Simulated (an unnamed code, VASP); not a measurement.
# ZnF2 (P4_2/mnm): VASP beside the unnamed code, part 2 of 2

Aim: how closely do two programs agree when they are given the same cell, functional and k mesh? The cell is taken from a series of runs on this material, whose earlier steps may have relaxed, scaled, displaced or heated it; both programs get it as it stands.

VASP 6.6.1 and the unnamed code.

So far: The starting structure; VASP: relaxation of cell and atoms, PBEsol.

## 3. The unnamed code: relaxation of cell and atoms, PBEsol

Level of this step: the unnamed code beside VASP: Kohn-Sham DFT, plane waves, PBEsol (unnamed code).

The unnamed code runs on its default PAW (the set named soft_2) files.

The same cell, functional and mesh now go to the unnamed code.

File input.yaml:

```yaml
crystal:
  lattice:
    - [4.7029442, 0.0, 0.0]
    - [0.0, 4.7029442, 0.0]
    - [0.0, 0.0, 3.1328902]
  atoms:
    - { symbol: Zn, position: [0.5, 0.5, 0.5] }
    - { symbol: Zn, position: [0.0, 0.0, 0.0] }
    - { symbol: F, position: [0.69686162, 0.69686162, 0.0] }
    - { symbol: F, position: [0.80313838, 0.19686162, 0.5] }
    - { symbol: F, position: [0.30313838, 0.30313838, 0.0] }
    - { symbol: F, position: [0.19686162, 0.80313838, 0.5] }
basis:
  ecutwfc: 420
  xc_grid: 2
hamiltonian:
  xc: pbesol
kpoints:
  mp_grid: { grid: [6, 6, 9] }
scf:
  occupations: { method: fixed }
  max_iter: 100
relax:
  f_tol: 0.005
  max_steps: 60
  cell: {}
output:
  forces: true
  stress: true
checkpoint:
  write: "../cell.run"
  compress: false
  write_wavefunctions: false
  write_every: 100000
```

Started as:

```bash
$ dft run input.yaml --threads 4 --pin off --max-ram 7536MiB --backend cpu --events-out ev --progress --plain --runs-dir out
```

Numbers of over 12 decimals in the logs are rounded to 6 here.

The log of the run:

```text
Engine: dft, aarch64-unknown-linux-gnu
Pseudopotentials: kind: paw
Pseudopotential: Zn, paw, valence charge 12, recommended cutoff 420 eV (normal), Zn.paw
Pseudopotential: F, paw, valence charge 7, recommended cutoff 420 eV (normal), F.paw
Functional definition: PBEsol
  exchange = pbesol_x
  correlation = pbesol_c
Crystal: 6 atoms, lattice volume = 69.292 Å³
Basis set: ecut = 420 eV, 1379 PW (Γ), exchange–correlation on 64×64×48 points (8 copies of the dense FFT grid, shifted against one another)
Bands: 32, of which v1, the nominal top of the filled ones, is band 26 counted from 1 (25 counted from 0)
Symmetry: 16 space group operations
Space group: P42/mnm (ITA 136), of the structure as read, at distance tolerance 4.1e-5 Å
k-points: 50 of 324
Non-local potential: Zn, projectors of the file, l = 0: 2, l = 1: 2, l = 2: 3, l = 3: 1
Non-local potential: F, projectors of the file, l = 0: 2, l = 1: 2, l = 2: 1
PAW form: soft (Blöchl's): semilocal exchange-correlation on the pseudo side does not see the compensation charge
PAW frozen core: Zn, regenerated for the run's functional, and the local potential with it (the file was generated under x = pbe(κ = 0.804, μ = 0.219515), c = pbe(β = 0.066725))
PAW frozen core: F, regenerated for the run's functional, and the local potential with it (the file was generated under x = pbe(κ = 0.804, μ = 0.219515), c = pbe(β = 0.066725))
PAW one-centre angular grid: Zn, 590 points (default); XC on 64 Gauss nodes
PAW one-centre angular grid: F, 110 points (default); XC on 64 Gauss nodes
Initial density: superposition of atomic densities (neutral atoms: chi_scale 0, normalization atom), corrected by the library's trained network
Initial wavefunctions: pseudopotential atomic-orbital guess
Functional: x = pbesol(κ = 0.804, μ = 0.123457), c = pbesol(β = 0.046)
SCF iter   1: F=—  HF=-9766.198182 eV  |F-HF|=—  |Δ(HF+E_count)|=         —  Δρ=1.63e-2  dr2=1.11e-1  ethr=1.77e-3  ⟨swp⟩=5.3  Hψ=5990  notcnv=0  defer=193
preconditioner: auto → Resta (q_TF=auto, 2.601 Å⁻¹)  ε∞=5.0  [insulator: Δε(μ)=3.325 eV  Ē_g=15.996 eV  n_scr=18 (ndim 8)  ℏωp=32.2 eV  f_vac=0.119  ε∞_Penn≈5.0]
SCF iter   2: F=—  HF=-9766.164475 eV  |F-HF|=—  |Δ(HF+E_count)|=   3.37e-2  Δρ=2.15e-3  dr2=1.24e-3  ethr=2.14e-4  ⟨swp⟩=2.4  Hψ=3255  notcnv=0  defer=200
SCF iter   3: F=—  HF=-9766.164624 eV  |F-HF|=—  |Δ(HF+E_count)|=   1.50e-4  Δρ=1.16e-3  dr2=5.06e-4  ethr=2.39e-6  ⟨swp⟩=2.0  Hψ=1649  notcnv=0  defer=150
automatic band count: iteration 3 solves 31 bands in place of 32: the levels show a gap, and the empty bands left out lie too high to hold charge; the band table lists the bands solved (type scf.n_extra_bands for more)
SCF iter   4: F=—  HF=-9766.164705 eV  |F-HF|=—  |Δ(HF+E_count)|=   8.10e-5  Δρ=1.15e-4  dr2=6.53e-6  ethr=9.74e-7  ⟨swp⟩=2.0  Hψ=1790  notcnv=0  defer=150
SCF iter   5: F=—  HF=-9766.164725 eV  |F-HF|=—  |Δ(HF+E_count)|=   1.98e-5  Δρ=1.06e-4  dr2=4.11e-6  ethr=1.25e-8  ⟨swp⟩=2.0  Hψ=2609  notcnv=0  defer=41
SCF iter   6: F=—  HF=-9766.164723 eV  |F-HF|=—  |Δ(HF+E_count)|=   1.81e-6  Δρ=1.42e-5  dr2=1.21e-7  ethr=7.90e-9  ⟨swp⟩=2.0  Hψ=2609  notcnv=0  defer=41
SCF iter   7: F=-9766.164723 eV  HF=-9766.164723 eV  |F-HF|=2.38e-8  |Δ(HF+E_count)|=   1.05e-7  Δρ=4.79e-6  dr2=1.22e-8  ethr=1.92e-10  ⟨swp⟩=4.0  Hψ=5459  notcnv=0
SCF 1 converged in 7 iterations: F = -9766.164723 eV  dr2 = 1.22e-8
  greatest PAW one-centre occupation: 0.995 electrons in one spin orbital (limit 2), on the Zn atom at site 1 (counted from 0), in its partial waves of l = 2
relax step   1: F+E_penalty+E_count = -9766.16472327 eV  Δ(F+E_penalty+E_count) = +0.000e0 eV  max|allowed force component| = 2.171e-2 eV/Å  Δτ_max = 0.0000 Å  P = +0.414 GPa  Ω = 69.292 Å³  (7 SCF iters, dr2 threshold 1.00e-7 eV, accepted)
[...]
relax step   5: F+E_penalty+E_count = -9766.16389471 eV  Δ(F+E_penalty+E_count) = +2.853e-5 eV  max|allowed force component| = 4.085e-5 eV/Å  Δτ_max = 0.0004 Å  P = +0.002 GPa  Ω = 69.585 Å³  energy of the carried Pulay correction = -1.644e-3 eV  (4 SCF iters, dr2 threshold 1.97e-8 eV, accepted)
[...]
relax step   6: F+E_penalty+E_count = -9766.16565042 eV  Δ(F+E_penalty+E_count) = -1.756e-3 eV  max|allowed force component| = 8.347e-5 eV/Å  Δτ_max = 0.0000 Å  P = +0.047 GPa  Ω = 69.585 Å³  stress off target by 6.53e-2 GPa  SCF on the basis re-selected at this cell (its energy is not comparable with the rows above)  (6 SCF iters)
[...]
relax step   7: F+E_penalty+E_count = -9766.16548074 eV  Δ(F+E_penalty+E_count) = +1.697e-4 eV  max|allowed force component| = 9.512e-6 eV/Å  Δτ_max = 0.0001 Å  P = +0.003 GPa  Ω = 69.617 Å³  energy of the carried Pulay correction = -1.802e-4 eV  (5 SCF iters, dr2 threshold 1.06e-8 eV, accepted)
[...]
relax step   8: F+E_penalty+E_count = -9766.16559038 eV  Δ(F+E_penalty+E_count) = -1.096e-4 eV  max|allowed force component| = 3.496e-6 eV/Å  Δτ_max = 0.0000 Å  P = +0.006 GPa  Ω = 69.617 Å³  stress off target by 9.71e-3 GPa  SCF on the basis re-selected at this cell (its energy is not comparable with the rows above)  (4 SCF iters)
basis re-selected at this cell: Δ(F+E_penalty+E_count) = -1.096e-4 eV, ΔP = +0.003 GPa vs the last step (what re-selecting the basis moved, of the pressure what is left beyond the Pulay correction that the steps carried, after the strain that the cell walked since its last selection, with what the two solves' SCF thresholds leave and, on support functions, any second-order correction that the steps lacked; it is no m [...]
SCF converged after 4 iterations
Free energy (F): -9766.165590 eV
Harris-Foulkes:  -9766.165590 eV  (|F-HF|=3.27e-11)
Internal energy: -9766.165590 eV  (E = F + TS)
E sigma→0 (E₀):  -9766.165590 eV
Fermi energy:    3.545076 eV
--- Per-component energies (eV) ---
  E_band       = -110.745138
  E_kinetic    = 1084.937882
  E_local      = -5774.203611  (includes V_loc(G=0)·N_el)
  E_nonlocal   = 1547.488780
  E_hartree    = 2311.371847
  E_xc         = -580.398814
  E_vxc        = -503.938218  (∫ρ·V_xc dr)
  E_paw        = -4375.522718  (= ΣΔE_a)
  E_vpaw       = -1087.781127  (= ΣTr[D̂ρ^β])
  E_aug_tail   = 0.007341  (compensation charges beyond the density's cutoff)
  E_ewald      = -3981.610778
  E_core_change = 1.764480  (= ΣΔE_core)
  E_smearing   = -0.000000  (= −TS)
  E_closure    = -0.000000  (closes the sum)
  Σ components = -9766.165590   (vs F -9766.165590, Δ=0.00e0)
--- Forces (eV/Å), atoms counted from 1 ---
  atom   1  Zn    -0.00000000     0.00000000     0.00000000
  atom   2  Zn     0.00000000     0.00000000     0.00000000
  atom   3  F     -0.00000350    -0.00000350    -0.00000000
  atom   4  F      0.00000350    -0.00000350     0.00000000
  atom   5  F      0.00000350     0.00000350     0.00000000
  atom   6  F     -0.00000350     0.00000350    -0.00000000
  max |Σ_I F_I| component: 4.34e-19 eV/Å
--- Stress (GPa, compression-positive) ---
        0.009711      -0.000000       0.000000
       -0.000000       0.009711      -0.000000
        0.000000      -0.000000      -0.001773
  P = ⅓ Tr σ = 0.0059 GPa (0.059 kbar)
--- Relaxed structure (6 steps of the walk, 6 accepted, 2 SCFs on fresh bases) ---
  F+E_penalty+E_count = -9766.16559038 eV   max|allowed force component| = 3.496e-6 eV/Å   (the final SCF, on the basis selected at the relaxed cell)
  cell:  # Å, volume = 69.6173 Å³
    - [4.717193, 0, 0]
    - [0, 4.717193, 0]
    - [0, 0, 3.128597]
  atoms:
    - { symbol: Zn, position: [0.500000, 0.500000, 0.500000] }
    - { symbol: Zn, position: [0, 0, 0] }
    - { symbol: F, position: [0.696164, 0.696164, 0] }
    - { symbol: F, position: [0.803836, 0.196164, 0.500000] }
    - { symbol: F, position: [0.303836, 0.303836, 0] }
    - { symbol: F, position: [0.196164, 0.803836, 0.500000] }
```

Wall time 10 s (4 threads of Arm Neoverse V2, shared host); peak memory 0.42 GiB.

In the SCF lines HF is the Harris–Foulkes energy and dr2 the Hartree energy of the density residual, in eV; the loop may stop once dr2 is under the threshold and the program's other checks hold. Hψ counts applications of the Hamiltonian.

## 4. Differences

Known differences besides the potentials themselves: fixed occupations in the unnamed code, narrow Gaussian smearing in VASP; the cutoff is 420 eV in the unnamed code and 600 eV in VASP; the unnamed code makes its cores anew for this functional, VASP keeps those of its PBE data sets; the unnamed code adds a Pulay correction to the stress that steers its cell, VASP none. Total energies have different zeros and are not compared.

Compared:

```
                                         quantity  unnamed  VASP  difference
                                      volume (Å³)   69.62  69.87     -0.36 %
edge a after relaxation, in the typed setting (Å)   4.717  4.718     -0.03 %
edge c after relaxation, in the typed setting (Å)   3.129  3.138     -0.31 %
```

## 5. What came out

| Quantity | Value |
| --- | --- |
| difference in volume (relaxation of cell and atoms, PBEsol) | -0.36 % |

The difference in volume is -0.36 % (relaxation of cell and atoms, PBEsol), within the 1.2 % picked in this series as the mark of a large difference, as far as the stopping tolerances let one tell. How closely two codes agree says nothing of how well the functional describes the real material.

[Lines on the potential files, build, host, timing and source positions are cut from VASP's logs without a mark.]

[Logs are printed without paths, hosts, clocks, repeated set-up lines and the standing remarks that a program may print on its own settings, such as how far it seeks lower states.]

[Hosts, paths, dates, database ids (printed as entryN), source tags and the programs' standing remarks are cut or masked in the printed files.]

[VASP runs that did not converge can be left out without a line of their own.]
